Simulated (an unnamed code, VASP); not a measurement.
**Cross-check of CaCl2 between VASP and the unnamed code**

Wanted: the spread between two codes on one cell, functional and k mesh.

Method: plane waves, with VASP 6.6.1 beside it; single point at LDA, in the unnamed code.

## Step 1: Starting point

The structure is tetragonal, space group P4_2/mnm (No. 136). Conventional cell: a = 6.405 Å, b = 6.405 Å, c = 4.184 Å, α = 90.00°, β = 90.00°, γ = 90.00°. Ca has 6 Cl at 2.75 Å nearest. Cl has 3 Ca at 2.75 Å nearest. Farther neighbours and most contacts between anions are not listed.

As a file:

```xyz
6
Lattice="6.4052 0.0000 0.0000 0.0000 6.4052 0.0000 0.0000 0.0000 4.1843" Properties=species:S:1:pos:R:3 pbc="T T T"
Ca    0.0000    0.0000    0.0000
Ca    3.2026    3.2026    2.0922
Cl    1.2605    5.1447    2.0922
Cl    1.9421    1.9421    0.0000
Cl    5.1447    1.2605    2.0922
Cl    4.4631    4.4631    0.0000
```

## Step 2: VASP: single point, LDA

With cell and atoms fixed, the geometry can't cause a difference; cores, projectors, grids and the points listed under the comparison can.

Lines of VASP's logs that name or quote its potential files are left out.

Contents of INCAR:

```
SYSTEM = CaCl2
PREC = Accurate
ENCUT = 400
EDIFF = 1E-07
NELM = 100
ISMEAR = 0
SIGMA = 0.01
LREAL = .FALSE.
ALGO = Normal
GGA = CA
NBANDS = 30
LORBIT = 11
LWAVE = .FALSE.
LCHARG = .FALSE.
KPAR = 2
```

Contents of POSCAR:

```
CaCl2
1.0
    6.4052384500      0.0000000000      0.0000000000
    0.0000000000      6.4052384500      0.0000000000
    0.0000000000      0.0000000000      4.1843254500
Ca Cl
2 4
Direct
    0.0000000000      0.0000000000      0.0000000000
    0.5000000000      0.5000000000      0.5000000000
    0.1967961300      0.8032038700      0.5000000000
    0.3032038700      0.3032038700      0.0000000000
    0.8032038700      0.1967961300      0.5000000000
    0.6967961300      0.6967961300      0.0000000000
```

Contents of KPOINTS:

```
Automatic mesh
0
Gamma
3 3 5
0 0 0
```

The projector-augmented-wave data sets are Ca_sv and Cl (PBE family, release 64).

On the command line:

```sh
> mpirun -np 2 vasp_std
```

Numbers of over 12 decimals in the logs are rounded to 6 here.

What it wrote:

```text
[banner, memory and clock lines left out]
running    2 mpi-ranks, on    1 nodes
 distrk:  each k-point on    1 cores,    2 groups
 distr:  one band on    1 cores,    1 groups

 POSCAR found type information on POSCAR CaCl
 POSCAR found :  2 types and       6 ions
|                                                                             |
|               ----> ADVICE to this user running VASP <----                  |
|                                                                             |
|     You enforced a specific xc type in the INCAR file but a different       |
|     [... a line on the potential file left out ...]
|     I HOPE YOU KNOW WHAT YOU ARE DOING!                                     |
|                                                                             |

 LDA part: xc-table for (Slater(with rela. corr.)+CA(PZ))
 , standard interpolation
 POSCAR, INCAR and KPOINTS ok, starting setup
 FFT: planning ... GRIDC
 FFT: planning ... GRID_SOFT
 FFT: planning ... GRID
 WAVECAR not read
 entering main loop
       N       E                     dE             d eps       ncg     rms          rms(c)
DAV:   1     0.393974288555E+03    0.39397E+03   -0.19274E+04   540   0.118E+03
DAV:   2     0.449814508811E+01   -0.38948E+03   -0.37667E+03   726   0.325E+02
DAV:   3    -0.273113222229E+02   -0.31809E+02   -0.31693E+02   794   0.894E+01
DAV:   4    -0.285220264021E+02   -0.12107E+01   -0.12092E+01   864   0.168E+01
DAV:   5    -0.285701988382E+02   -0.48172E-01   -0.48162E-01   770   0.240E+00    0.627E+00
DAV:   6    -0.281781883183E+02    0.39201E+00   -0.10609E+00   688   0.408E+00    0.379E+00
DAV:   7    -0.281401164335E+02    0.38072E-01   -0.29553E-01   766   0.242E+00    0.138E+00
DAV:   8    -0.281401947814E+02   -0.78348E-04   -0.36412E-02   744   0.106E+00    0.191E-01
DAV:   9    -0.281406317736E+02   -0.43699E-03   -0.32613E-03   818   0.285E-01    0.954E-02
DAV:  10    -0.281408197392E+02   -0.18797E-03   -0.36166E-04   840   0.828E-02    0.157E-02
DAV:  11    -0.281408251324E+02   -0.53932E-05   -0.27844E-05   708   0.326E-02    0.799E-03
DAV:  12    -0.281408257423E+02   -0.60991E-06   -0.43689E-06   952   0.101E-02    0.333E-03
DAV:  13    -0.281408258717E+02   -0.12941E-06   -0.56443E-07   664   0.462E-03    0.998E-04
DAV:  14    -0.281408259056E+02   -0.33958E-07   -0.51780E-08   432   0.137E-03
   1 F= -.28140826E+02 E0= -.28140826E+02  d E =-.217795E-33
```

OUTCAR, selected parts (step 2):

```text
ion  position               nearest neighbor table
   1  0.000  0.000  0.000-   4 2.75   6 2.75   5 2.75   3 2.75   3 2.75   5 2.75
   2  0.500  0.500  0.500-   3 2.75   5 2.75   4 2.75   6 2.75   4 2.75   6 2.75
   3  0.197  0.803  0.500-   2 2.75   1 2.75   1 2.75
   4  0.303  0.303  0.000-   1 2.75   2 2.75   2 2.75
   5  0.803  0.197  0.500-   2 2.75   1 2.75   1 2.75
   6  0.697  0.697  0.000-   1 2.75   2 2.75   2 2.75

  LATTYP: Found a simple tetragonal cell.
 ALAT       =     6.4052384500
 C/A-ratio  =     0.6532661481

 Subroutine GETGRP returns: Found 16 space group operations
 (whereof  8 operations were pure point group operations)

The static configuration has the point symmetry D_2h.
 The point group associated with its full space group is D_4h.

 Found      9 irreducible k-points:

   k-points           NKPTS =      9   k-points in BZ     NKDIM =      9   number of bands    NBANDS=     30

   dimension x,y,z NGX =    42 NGY =   42 NGZ =   28
   dimension x,y,z NGXF=    84 NGYF=   84 NGZF=   56

   ENCUT  =  400.0 eV  29.40 Ry    5.42 a.u.  10.45 10.45  6.82*2*pi/ulx,y,z

   NELECT =      48.0000    total number of electrons

 k-points in reciprocal lattice and weights: Automatic mesh
   0.00000000  0.00000000  0.00000000       0.022
   0.33333333  0.00000000  0.00000000       0.089
   0.33333333  0.33333333  0.00000000       0.089
   0.00000000  0.00000000  0.20000000       0.044
   0.33333333  0.00000000  0.20000000       0.178
   0.33333333  0.33333333  0.20000000       0.178
   0.00000000  0.00000000  0.40000000       0.044
   0.33333333  0.00000000  0.40000000       0.178
   0.33333333  0.33333333  0.40000000       0.178

 average (electrostatic) potential at core
       1 -47.6142       2 -47.6142       3 -94.0085       4 -94.0085       5 -94.0085
       6 -94.0085

 E-fermi :  -0.6806

 k-point     1 :       0.0000    0.0000    0.0000
  band No.  band energies     occupation
    ...
     20      -1.9967      2.00000
     21      -1.2615      2.00000
     22      -1.0178      2.00000
     23      -1.0178      2.00000
     24      -0.7634      2.00000
     25       4.2959      0.00000
     26       4.3329      0.00000
     27       4.8674      0.00000
     28       5.2855      0.00000
     29       5.2978      0.00000
    ...

 k-point     2 :       0.3333    0.0000    0.0000
  band No.  band energies     occupation
    ...
     20      -1.7702      2.00000
     21      -1.6020      2.00000
     22      -1.4340      2.00000
     23      -1.1205      2.00000
     24      -0.9528      2.00000
     25       4.5703      0.00000
     26       4.7018      0.00000
     27       5.3303      0.00000
     28       5.4662      0.00000
     29       5.5135      0.00000
    ...

 k-point     3 :       0.3333    0.3333    0.0000
  band No.  band energies     occupation
    ...
     20      -1.7017      2.00000
     21      -1.5771      2.00000
     22      -1.5290      2.00000
     23      -1.2936      2.00000
     24      -1.1098      2.00000
     25       4.5739      0.00000
     26       4.7395      0.00000
     27       5.3300      0.00000
     28       5.4662      0.00000
     29       5.5105      0.00000
    ...

  Total       -2.7512929     -2.7512929     -3.2607007      0.0000000      0.0000000      0.0000000
  in kB      -25.6774180    -25.6774180    -30.4316474      0.0000000      0.0000000      0.0000000
  external PRESSURE =     -27.2621612 kB  Pullay stress =       0.0000000 kB

  energy-cutoff  :      400.00
  volume of cell :      171.67
      direct lattice vectors                 reciprocal lattice vectors
     6.405238450  0.000000000  0.000000000     0.156122213  0.000000000  0.000000000
     0.000000000  6.405238450  0.000000000     0.000000000  0.156122213  0.000000000
     0.000000000  0.000000000  4.184325450     0.000000000  0.000000000  0.238987147

 POSITION                                       TOTAL-FORCE (eV/Angst)
 -----------------------------------------------------------------------------------
      0.00000      0.00000      0.00000         0.000000      0.000000      0.000000
      3.20262      3.20262      2.09216         0.000000      0.000000      0.000000
      1.26053      5.14471      2.09216        -0.052631      0.052631      0.000000
      1.94209      1.94209      0.00000         0.052631      0.052631      0.000000
      5.14471      1.26053      2.09216         0.052631     -0.052631     -0.000000
      4.46315      4.46315      0.00000        -0.052631     -0.052631     -0.000000
 -----------------------------------------------------------------------------------
    total drift:                               -0.000000      0.000000     -0.000000

  FREE ENERGIE OF THE ION-ELECTRON SYSTEM (eV)
  ---------------------------------------------------
  free  energy   TOTEN  =       -28.1408259056 eV

  energy  without entropy=      -28.1408259056  energy(sigma->0) =      -28.14082591

 total charge
# of ion       s       p       d       tot
------------------------------------------
    1        2.026   5.846   0.216   8.088
    2        2.026   5.846   0.216   8.088
    3        1.574   3.520   0.000   5.094
    4        1.574   3.520   0.000   5.094
    5        1.574   3.520   0.000   5.094
    6        1.574   3.520   0.000   5.094
--------------------------------------------------
tot         10.346  25.773   0.433  36.551

[... 3 further parts left out ...]
```

The run ends at a pressure of -2.73 GPa, with forces up to 0.074 eV/Å.

## Step 3: unnamed code: single point, LDA

The unnamed code runs on its default PAW (the set named soft_2) files.

The same cell, functional (in two slightly different forms), mesh and smearing now go to the unnamed code, which takes its cutoff from its data sets.

Contents of input.yaml:

```yaml
crystal:
  lattice:
    - [6.40523845, 0.0, 0.0]
    - [0.0, 6.40523845, 0.0]
    - [0.0, 0.0, 4.18432545]
  atoms:
    - { symbol: Ca, position: [0.0, 0.0, 0.0] }
    - { symbol: Ca, position: [0.5, 0.5, 0.5] }
    - { symbol: Cl, position: [0.19679613, 0.80320387, 0.5] }
    - { symbol: Cl, position: [0.30320387, 0.30320387, 0.0] }
    - { symbol: Cl, position: [0.80320387, 0.19679613, 0.5] }
    - { symbol: Cl, position: [0.69679613, 0.69679613, 0.0] }
hamiltonian:
  xc: lda
  pseudopotentials: { kind: paw }
kpoints:
  mp_grid: { grid: [3, 3, 5] }
scf:
  occupations: { method: gaussian, width: 0.01 }
  n_extra_bands: 5
output:
  forces: true
  stress: true
  eigenvalues: true
```

On the command line:

```sh
> dft run input.yaml --threads 4 --pin off --max-ram 9216MiB --backend cpu --events-out ev --progress --plain --runs-dir out
```

What it wrote:

```text
scf.n_extra_bands = 5 over 24 filled bands (N_el = 48.0): the run solves 29 bands
Engine: dft, aarch64-unknown-linux-gnu
Pseudopotentials: kind: paw
Pseudopotential: Ca, paw, valence charge 10, recommended cutoff 420 eV (normal), Ca.paw
Pseudopotential: Cl, paw, valence charge 7, recommended cutoff 420 eV (normal), Cl.paw
Functional definition: SPW92
  exchange = slater_x
  correlation = pw_c
Crystal: 6 atoms, lattice volume = 171.671 Å³
Basis set: ecut = 420 eV, 3337 PW (Γ)
Bands: 29, of which v1, the nominal top of the filled ones, is band 24 counted from 1 (23 counted from 0)
Symmetry: 16 space group operations
Space group: P42/mnm (ITA 136), of the structure as read, at distance tolerance 5.6e-5 Å
k-points: 9 of 45
Non-local potential: Ca, projectors of the file, l = 0: 3, l = 1: 2, l = 2: 2
Non-local potential: Cl, projectors of the file, l = 0: 2, l = 1: 2, l = 2: 2
PAW form: soft (Blöchl's): semilocal exchange-correlation on the pseudo side does not see the compensation charge
PAW frozen core: Ca, regenerated for the run's functional, and the local potential with it (the file was generated under x = pbe(κ = 0.804, μ = 0.219515), c = pbe(β = 0.066725))
PAW frozen core: Cl, regenerated for the run's functional, and the local potential with it (the file was generated under x = pbe(κ = 0.804, μ = 0.219515), c = pbe(β = 0.066725))
PAW one-centre angular grid: Ca, 110 points (default); XC on 64 Gauss nodes
PAW one-centre angular grid: Cl, 110 points (default); XC on 64 Gauss nodes
Initial density: superposition of atomic densities (neutral atoms: chi_scale 0, normalization atom), corrected by the library's trained network
Initial wavefunctions: pseudopotential atomic-orbital guess
Functional: x = slater, c = lda
SCF iter   1: F=—  HF=-7735.902854 eV  |F-HF|=—  |Δ(HF+E_count)|=         —  Δρ=6.07e-3  dr2=6.98e-2  ethr=1.77e-3  ⟨swp⟩=10.7  Hψ=1469  notcnv=0
preconditioner: auto → Resta (q_TF=auto, 2.206 Å⁻¹)  ε∞=2.8  [insulator: Δε(μ)=4.907 eV  Ē_g=14.174 eV  σ=0.010 eV  W_gap=1.00  n_scr=38 (ndim 8)  ℏωp=18.8 eV  f_vac=0.095  D(μ)=0.00/eV (n_scr^D=0)  ε∞_Penn≈2.8]
SCF iter   2: F=—  HF=-7735.884426 eV  |F-HF|=—  |Δ(HF+E_count)|=   1.84e-2  Δρ=3.08e-3  dr2=1.36e-2  ethr=1.45e-4  ⟨swp⟩=2.3  Hψ=474  notcnv=0  defer=2
SCF iter   3: F=—  HF=-7735.880825 eV  |F-HF|=—  |Δ(HF+E_count)|=   3.60e-3  Δρ=5.51e-4  dr2=3.89e-4  ethr=2.83e-5  ⟨swp⟩=2.4  Hψ=400  notcnv=0  defer=9
SCF iter   4: F=—  HF=-7735.880849 eV  |F-HF|=—  |Δ(HF+E_count)|=   2.33e-5  Δρ=8.17e-5  dr2=1.32e-5  ethr=8.11e-7  ⟨swp⟩=1.1  Hψ=253  notcnv=0  defer=9
SCF iter   5: F=—  HF=-7735.880847 eV  |F-HF|=—  |Δ(HF+E_count)|=   2.05e-6  Δρ=2.17e-5  dr2=1.04e-6  ethr=2.75e-8  ⟨swp⟩=2.1  Hψ=394  notcnv=0  defer=9
SCF iter   6: F=-7735.880847 eV  HF=-7735.880847 eV  |F-HF|=9.07e-9  |Δ(HF+E_count)|=   2.09e-7  Δρ=3.92e-6  dr2=3.98e-8  ethr=2.08e-10  ⟨swp⟩=10.2  Hψ=1242  notcnv=0
SCF 1 converged in 6 iterations: F = -7735.880847 eV  dr2 = 3.98e-8
  greatest PAW one-centre occupation: 0.996 electrons in one spin orbital (limit 2), on the Ca atom at site 1 (counted from 0), in its partial waves of l = 0
SCF converged after 6 iterations
Free energy (F): -7735.880847 eV
Harris-Foulkes:  -7735.880847 eV  (|F-HF|=9.07e-9)
Internal energy: -7735.880847 eV  (E = F + TS)
E sigma→0 (E₀):  -7735.880847 eV
Fermi energy:    3.913265 eV
--- Per-component energies (eV) ---
  E_band       = -450.681404
  E_kinetic    = 1197.630546
  E_local      = -2849.406290  (includes V_loc(G=0)·N_el)
  E_nonlocal   = 254.113663
  E_hartree    = 948.700541
  E_xc         = -694.015151
  E_vxc        = -825.752789  (∫ρ·V_xc dr)
  E_paw        = -4133.486982  (= ΣΔE_a)
  E_vpaw       = -124.671675  (= ΣTr[D̂ρ^β])
  E_aug_tail   = 0.000385  (compensation charges beyond the density's cutoff)
  E_ewald      = -2460.745857
  E_core_change = 1.328298  (= ΣΔE_core)
  E_smearing   = -0.000000  (= −TS)
  E_closure    = 0.000000  (closes the sum)
  Σ components = -7735.880847   (vs F -7735.880847, Δ=0.00e0)
--- Forces (eV/Å), atoms counted from 1 ---
  atom   1  Ca     0.00000000    -0.00000000     0.00000000
  atom   2  Ca    -0.00000000    -0.00000000    -0.00000000
  atom   3  Cl    -0.05730016     0.05730016     0.00000000
  atom   4  Cl     0.05730016     0.05730016    -0.00000000
  atom   5  Cl     0.05730016    -0.05730016    -0.00000000
  atom   6  Cl    -0.05730016    -0.05730016     0.00000000
  max |Σ_I F_I| component: 6.94e-18 eV/Å
--- Stress (GPa, compression-positive) ---
       -2.682525       0.000000       0.000000
        0.000000      -2.682525       0.000000
        0.000000       0.000000      -3.188091
  P = ⅓ Tr σ = -2.8510 GPa (-28.510 kbar)
--- Band table (eV; the first three rows and the last of 9) ---
  k-point 0: bands = [... 20 lower, 0.8836, 1.1295, 1.1295, 1.3885, 6.4381, 6.4772, 7.0067, 7.4354, ... 1 higher]
  k-point 1: bands = [... 20 lower, 0.3817, 0.9721, 0.9721, 1.2415, 6.8767, 7.2239, 7.3018, 7.3018, ... 1 higher]
  k-point 2: bands = [... 20 lower, 0.2858, 0.7355, 0.7355, 0.8076, 7.3155, 7.4503, 7.4503, 7.5269, ... 1 higher]
  k-point 8: bands = [... 20 lower, 0.6965, 0.8180, 0.8973, 0.9917, 6.9663, 7.2236, 7.3733, 7.7624, ... 1 higher]
```

Elapsed: 1.6 s, on 4 threads of Arm Neoverse N1, shared host; peak memory 0.39 GiB; 5.2 s of CPU time.

The run ends at a pressure of -2.85 GPa, with forces up to 0.081 eV/Å.

## Step 4: Comparison

Known differences besides the PAW data sets themselves: the two LDA forms differ slightly; the cutoff is 420 eV in the unnamed code and 400 eV in VASP; the unnamed code makes its cores anew for this functional, VASP keeps those of its PBE data sets. Total energies have different zeros and are not compared.

Both answers:

| quantity | unnamed code | VASP | difference |
| --- | --- | --- | --- |
| pressure (GPa) | -2.85 | -2.73 | -0.12 |
| gap on the k mesh (eV) | 5.050 | 5.059 | -0.010 |

Forces (eV/Å; atoms numbered as in POSCAR):

| atom | unnamed code x, y, z | VASP x, y, z |
| --- | --- | --- |
| Ca1 | 0.000, 0.000, 0.000 | 0.000, 0.000, 0.000 |
| Ca2 | 0.000, 0.000, 0.000 | 0.000, 0.000, 0.000 |
| Cl3 | -0.057, 0.057, 0.000 | -0.053, 0.053, 0.000 |
| Cl4 | 0.057, 0.057, 0.000 | 0.053, 0.053, 0.000 |
| Cl5 | 0.057, -0.057, 0.000 | 0.053, -0.053, 0.000 |
| Cl6 | -0.057, -0.057, 0.000 | -0.053, -0.053, 0.000 |

The forces differ by 3.1 meV/Å r.m.s., which is 8.9 % of the r.m.s. force of 0.04 eV/Å (both taken over all components).

## Step 5: Looking for the cause

An all-electron run, which needs no data sets, serves as referee.

| run | r.m.s. force difference (meV/Å) |
| --- | --- |
| as above | 3.1 |
| unnamed code's all-electron LAPW method | 3.0 |

The further unnamed-code run took 9.4 s on 4 threads of Arm Neoverse N1, shared host.

## Step 6: What came out

| Quantity | Value |
| --- | --- |
| r.m.s. force difference (single point, LDA) | 3.1 meV/Å |

The r.m.s. force difference is 3.1 meV/Å (single point, LDA), within the 12 meV/Å picked in this series as the mark of a large difference. For single point, LDA: no further run halves the r.m.s. force difference; only the unnamed code's side was varied. The all-electron run, which needs no data set, lies 3.0 meV/Å from VASP, against 3.1 for the unnamed code's PAW result. How closely two codes agree says nothing of how well the functional describes the real material.

[Lines on the potential files, build, host, timing and source positions are cut from VASP's logs without a mark.]

[Logs are printed without paths, hosts, clocks, repeated set-up lines and the standing remarks that a program may print on its own settings, such as how far it seeks lower states.]

[Hosts, paths, dates, database ids (printed as entryN), source tags and the programs' standing remarks are cut or masked in the printed files.]
